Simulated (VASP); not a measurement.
# RbBi2 (Fd-3m) in VASP: single point with PBEsol

Aim: the single point of RbBi2 with PBEsol.

Everything below comes from runs of VASP 6.6.1. Logs are shortened: lines on timing, memory, paths and dates and some standing lists are left out, and cuts for length are marked.

## Step 1: The cell of the first run

The structure is cubic, space group Fd-3m (No. 227). The conventional cell has a = 9.603 Å, b = 9.603 Å, c = 9.603 Å, α = 90.00°, β = 90.00°, γ = 90.00°. Within 5.2 Å of Rb (site symmetry -43m) lie 12 Bi at 3.98 Å and 4 Rb at 4.16 Å. Within 4.5 Å of Bi (site symmetry -3m) lie 6 Bi at 3.40 Å and 6 Rb at 3.98 Å.

## Step 2: Single point, PBEsol

Input file INCAR:

```
SYSTEM = RbBi2
PREC = Accurate ; ENCUT = 520
EDIFF = 1E-6 ; ISMEAR = 0
SIGMA = 0.1 ; LREAL = .False.
LASPH = .True. ; NELM = 60
ALGO = Normal ; ISIF = 2
LWAVE = .False. ; LCHARG = .False.
GGA = PS ; NBANDS = 48
```

Input file KPOINTS:

```
regular mesh
0
Gamma
  4 4 4
  0 0 0
```

Input file POSCAR:

```
RbBi2
1.0
    0.0000000000      4.8013942094      4.8013942094
    4.8013942094      0.0000000000      4.8013942094
    4.8013942094      4.8013942094      0.0000000000
Rb Bi
2 4
Direct
    0.5000000000      0.5000000000      0.5000000000
    0.7500000000      0.7500000000      0.7500000000
    0.6250000000      0.1250000000      0.1250000000
    0.1250000000      0.1250000000      0.1250000000
    0.1250000000      0.1250000000      0.6250000000
    0.1250000000      0.6250000000      0.1250000000
```

Potentials or basis: VASP PAW PBE potentials, release 64 (Rb_sv, Bi_d).

On the command line:

```bash
> cat potpaw_PBE.64/Rb_sv/POTCAR potpaw_PBE.64/Bi_d/POTCAR > POTCAR
> mpirun -np 1 vasp_std > vasp.out
```

OUTCAR:

```text
SYSTEM = RbBi2
   PREC = Accurate
   ENCUT = 520
   EDIFF = 1E-6
   ISMEAR = 0
   LREAL = .False.
   LASPH = .True.
   NELM = 60
   ISIF = 2
   GGA = PS

 ion  position               nearest neighbor table
   1  0.500  0.500  0.500-   4 3.98   4 3.98   4 3.98   3 3.98   5 3.98   6 3.98   3 3.98   6 3.98
                             6 3.98   3 3.98   5 3.98   5 3.98   2 4.16   2 4.16   2 4.16   2 4.16
   2  0.750  0.750  0.750-   3 3.98   5 3.98   6 3.98   4 3.98   4 3.98   4 3.98   3 3.98   3 3.98
                             5 3.98   6 3.98   5 3.98   6 3.98   1 4.16   1 4.16   1 4.16   1 4.16
   3  0.625  0.125  0.125-   4 3.40   5 3.40   6 3.40   4 3.40   5 3.40   6 3.40   1 3.98   2 3.98
                             2 3.98   1 3.98   2 3.98   1 3.98
   4  0.125  0.125  0.125-   3 3.40   5 3.40   6 3.40   5 3.40   6 3.40   3 3.40   1 3.98   2 3.98
                             1 3.98   2 3.98   1 3.98   2 3.98
   5  0.125  0.125  0.625-   4 3.40   3 3.40   4 3.40   6 3.40   6 3.40   3 3.40   1 3.98   2 3.98
                             1 3.98   2 3.98   1 3.98   2 3.98
   6  0.125  0.625  0.125-   4 3.40   5 3.40   3 3.40   4 3.40   5 3.40   3 3.40   1 3.98   2 3.98
                             1 3.98   2 3.98   1 3.98   2 3.98

  LATTYP: Found a face centered cubic cell.
 ALAT       =     9.6027884188

  Lattice vectors:

 A1 = (   0.0000000000,   4.8013942094,   4.8013942094)
 A2 = (   4.8013942094,   0.0000000000,   4.8013942094)
 A3 = (   4.8013942094,   4.8013942094,   0.0000000000)

Analysis of symmetry for initial positions (statically):
=====================================================================
 Subroutine PRICEL returns:
 Original cell was already a primitive cell.

 Routine SETGRP: Setting up the symmetry group for a
 face centered cubic supercell.

 Subroutine GETGRP returns: Found 48 space group operations
 (whereof 24 operations were pure point group operations)
 out of a pool of 48 trial point group operations.

The static configuration has the point symmetry T_d .
 The point group associated with its full space group is O_h .

Analysis of symmetry for dynamics (positions and initial velocities):
=====================================================================
 Subroutine PRICEL returns:
 Original cell was already a primitive cell.

 Routine SETGRP: Setting up the symmetry group for a
 face centered cubic supercell.

 Subroutine GETGRP returns: Found 48 space group operations
 (whereof 24 operations were pure point group operations)
 out of a pool of 48 trial point group operations.

The dynamic configuration has the point symmetry T_d .
 The point group associated with its full space group is O_h .

 Subroutine INISYM returns: Found 48 space group operations
 (whereof 24 operations are pure point group operations),
 and found     1 'primitive' translations

----------------------------------------------------------------------------------------

                                     Primitive cell

  volume of cell :     221.3768

  direct lattice vectors                    reciprocal lattice vectors
     0.000000000  4.801394209  4.801394209    -0.104136419  0.104136419  0.104136419
     4.801394209  0.000000000  4.801394209     0.104136419 -0.104136419  0.104136419
     4.801394209  4.801394209  0.000000000     0.104136419  0.104136419 -0.104136419

  length of vectors
     6.790196809  6.790196809  6.790196809     0.180369569  0.180369569  0.180369569

  position of ions in fractional coordinates (direct lattice)
     0.500000000  0.500000000  0.500000000
     0.750000000  0.750000000  0.750000000
     0.625000000  0.125000000  0.125000000
     0.125000000  0.125000000  0.125000000
     0.125000000  0.125000000  0.625000000
     0.125000000  0.625000000  0.125000000

  ion indices of the primitive-cell ions
   primitive index   ion index
                 1           1
                 2           2
                 3           3
                 4           4
                 5           5
                 6           6

----------------------------------------------------------------------------------------

 KPOINTS: regular mesh

Automatic generation of k-mesh.
 Grid dimensions read from file:
 generate k-points for:    4    4    4

 Generating k-lattice:

  Cartesian coordinates                     Fractional coordinates (reciprocal lattice)
    -0.026034105  0.026034105  0.026034105     0.250000000  0.000000000  0.000000000
     0.026034105 -0.026034105  0.026034105     0.000000000  0.250000000  0.000000000
     0.026034105  0.026034105 -0.026034105     0.000000000  0.000000000  0.250000000

  Length of vectors
     0.045092392  0.045092392  0.045092392

  Shift w.r.t. Gamma in fractional coordinates (k-lattice)
     0.000000000  0.000000000  0.000000000

 Subroutine IBZKPT returns following result:
 ===========================================

 Found      8 irreducible k-points:

 Following reciprocal coordinates:
            Coordinates               Weight
  0.000000  0.000000  0.000000      1.000000
  0.250000  0.000000  0.000000      8.000000
  0.500000  0.000000  0.000000      4.000000
  0.250000  0.250000  0.000000      6.000000
  0.500000  0.250000  0.000000     24.000000
 -0.250000  0.250000  0.000000     12.000000
  0.500000  0.500000  0.000000      3.000000
 -0.250000  0.500000  0.250000      6.000000
   k-points           NKPTS =      8   k-points in BZ     NKDIM =      8   number of bands    NBANDS=     48
   number of dos      NEDOS =    301   number of ions     NIONS =      6
   total plane-waves  NPLWV = 157464
   dimension x,y,z NGX =    54 NGY =   54 NGZ =   54
   dimension x,y,z NGXF=   108 NGYF=  108 NGZF=  108
   ions per type =               2   4
   NGX,Y,Z   is equivalent  to a cutoff of  13.22, 13.22, 13.22 a.u.
   NGXF,Y,Z  is equivalent  to a cutoff of  26.44, 26.44, 26.44 a.u.
 SYSTEM =  RbBi2
   PREC   = accura    normal or accurate (medium, high low for compatibility)
   ISTART =      0    job   : 0-new  1-cont  2-samecut
   ICHARG =      2    charge: 1-file 2-atom 10-const
   ISPIN  =      1    spin polarized calculation?
   LNONCOLLINEAR =      F non collinear calculations
   LSORBIT =      F    spin-orbit coupling
   LASPH  =      T    aspherical Exc in radial PAW
   ENCUT  =  520.0 eV  38.22 Ry    6.18 a.u.  12.63 12.63 12.63*2*pi/ulx,y,z
   NELM   =     60;   NELMIN=  2; NELMDL= -5     # of ELM steps
   EDIFF  = 0.1E-05   stopping-criterion for ELM
   LREAL  =      F    real-space projection
   EDIFFG = 0.1E-04   stopping-criterion for IOM
   NSW    =      0    number of steps for IOM
   IBRION =     -1    ionic relax: 0-MD 1-quasi-New 2-CG
   NFREE  =      0    steps in history (QN), initial steepest desc. (CG)
   ISIF   =      2    stress and relaxation
   ISYM   =      2    0-nonsym 1-usesym 2-fastsym
   POTIM  = 0.5000    time-step for ionic-motion
   TEBEG  =    0.0;   TEEND  =   0.0 temperature during run
   PSTRESS=    0.0 pullay stress
   NELECT =      78.0000    total number of electrons
   NUPDOWN=      -1.0000    fix difference up-down
   EMIN   =  10.00;   EMAX   =-10.00  energy-range for DOS
   EFERMI =   0.00;   METHOD = LEGACY
   ISMEAR =     0;   SIGMA  =   0.10  broadening in eV -4-tet -1-fermi 0-gaus
   EFERMI_NEDOS =   21; number of points for ismear=-14 and -15
   IALGO  =     38    algorithm
   IMIX   =      4    mixing-type and parameters
     AMIX     =   0.40;   BMIX     =  1.00
     AMIX_MAG =   1.60;   BMIX_MAG =  1.00
  volume/ion in A,a.u.               =      36.90       248.99
  Fermi-wavevector in a.u.,A,eV,Ry     =   1.156278  2.185049 18.190707  1.336979
  Thomas-Fermi vector in A             =   2.292900
   LORBIT       =      0    0 simple, 1 ext, 2 COOP (PROOUT), +10 PAW based schemes
   GGA     = PS    functional components
   LHFCALC =     F    Hartree Fock is set to
   AEXX    =    0.0000 exact exchange contribution
   IVDW    =     0    specifies the selected vdW correction
   LEPSILON=     F    determine dielectric tensor
   LRPA    =     F    only Hartree local field effects (RPA)
 non-spin polarized calculation
 Gauss-broadening in eV      SIGMA  =   0.10
  energy-cutoff  :      520.00
  volume of cell :      221.38
 maximum number of plane-waves:      5996
 NGX is ok and might be reduce to    54
   NGX = 25   NGY = 25   NGZ = 25

 number of electron      77.9999989 magnetization

 Free energy of the ion-electron system (eV)
  ---------------------------------------------------
  ext. energy  EPLUGINS =         0.00000000
  ---------------------------------------------------
  free energy    TOTEN  =       -21.17033360 eV

  energy without entropy =      -21.12308918  energy(sigma->0) =      -21.14671139

 E-fermi :   4.0607     XC(G=0):  -9.0638

 val. band max:        4.0562950761   @ k =   0.5000   0.5000   0.0000
 cond. band min:       4.0743151410   @ k =   0.5000   0.2500   0.0000
 fundamental gap:      0.0180200648
 Fermi energy:         4.0607257967

 k-point     1 :       0.0000    0.0000    0.0000
  band No.  band energies     occupation
      1     -23.0203      2.00000
      2     -22.9844      2.00000
      3     -18.1983      2.00000
      4     -18.1319      2.00000
      5     -18.1319      2.00000
      6     -18.1319      2.00000
[... 40 lines left out ...]
     47       8.4500      0.00000
     48       8.4500      0.00000

 k-point     2 :       0.2500    0.0000    0.0000
  band No.  band energies     occupation
      1     -23.0165      2.00000
      2     -22.9882      2.00000
      3     -18.1804      2.00000
      4     -18.1267      2.00000
      5     -18.1267      2.00000
      6     -18.1219      2.00000
[... 40 lines left out ...]
     47       8.3405      0.00000
     48       8.3405      0.00000

 k-point     3 :       0.5000    0.0000    0.0000
  band No.  band energies     occupation
      1     -23.0112      2.00000
      2     -22.9934      2.00000
      3     -18.1654      2.00000
      4     -18.1246      2.00000
      5     -18.1246      2.00000
      6     -18.0852      2.00000
[... 244 lines left out ...]
     47       8.5762      0.00000
     48       8.5762      0.00000

 k-point     8 :      -0.2500    0.5000    0.2500
  band No.  band energies     occupation
      1     -23.0023      2.00000
      2     -23.0023      2.00000
      3     -18.1160      2.00000
      4     -18.1160      2.00000
      5     -18.1069      2.00000
      6     -18.1069      2.00000
[... 40 lines left out ...]
     47       8.3175      0.00000
     48       8.3175      0.00000

------------------------ aborting loop because EDIFF is reached ----------------------------------------

  FORCE on cell =-STRESS in cart. coord.  units (eV):
  Direction    XX          YY          ZZ          XY          YZ          ZX
  --------------------------------------------------------------------------------------
  -------------------------------------------------------------------------------------
  Total       -0.8024907     -0.8024907     -0.8024907     -0.0000000      0.0000000      0.0000000
  in kB       -5.8078919     -5.8078919     -5.8078919     -0.0000000      0.0000000      0.0000000
  external PRESSURE =      -5.8078919 kB  Pullay stress =       0.0000000 kB

 VOLUME and BASIS-vectors are now :
 -----------------------------------------------------------------------------
  energy-cutoff  :      520.00
  volume of cell :      221.38
      direct lattice vectors                 reciprocal lattice vectors
     0.000000000  4.801394209  4.801394209    -0.104136419  0.104136419  0.104136419
     4.801394209  0.000000000  4.801394209     0.104136419 -0.104136419  0.104136419
     4.801394209  4.801394209  0.000000000     0.104136419  0.104136419 -0.104136419

 POSITION                                       TOTAL-FORCE (eV/Angst)
 -----------------------------------------------------------------------------------
      4.80139      4.80139      4.80139         0.000000      0.000000      0.000000
      7.20209      7.20209      7.20209        -0.000000     -0.000000     -0.000000
      1.20035      3.60105      3.60105        -0.000000      0.000000     -0.000000
      1.20035      1.20035      1.20035        -0.000000      0.000000     -0.000000
      3.60105      3.60105      1.20035        -0.000000      0.000000     -0.000000
      3.60105      1.20035      3.60105        -0.000000      0.000000      0.000000
 -----------------------------------------------------------------------------------
    total drift:                                0.000000      0.000000      0.000000

  FREE ENERGIE OF THE ION-ELECTRON SYSTEM (eV)
  ---------------------------------------------------
  free  energy   TOTEN  =       -21.1703336024 eV

  energy  without entropy=      -21.1230891840  energy(sigma->0) =      -21.14671139
```

Run time: 87 s. Hardware: 1 thread of Intel Xeon Platinum 8559C (Emerald Rapids), shared host; peak memory 0.4 GiB.

Results:

* Free energy: -21.1703 eV
* Pressure: -0.6 GPa
* Band gap on the k mesh: zero (band 39 reaches 5.90 eV, above the bottom of band 40 at 4.00 eV)

Caveat: the PAW data sets were made with another functional, which shifts forces and pressure a little; spin-orbit coupling is left out, which moves the levels of the heavy elements.
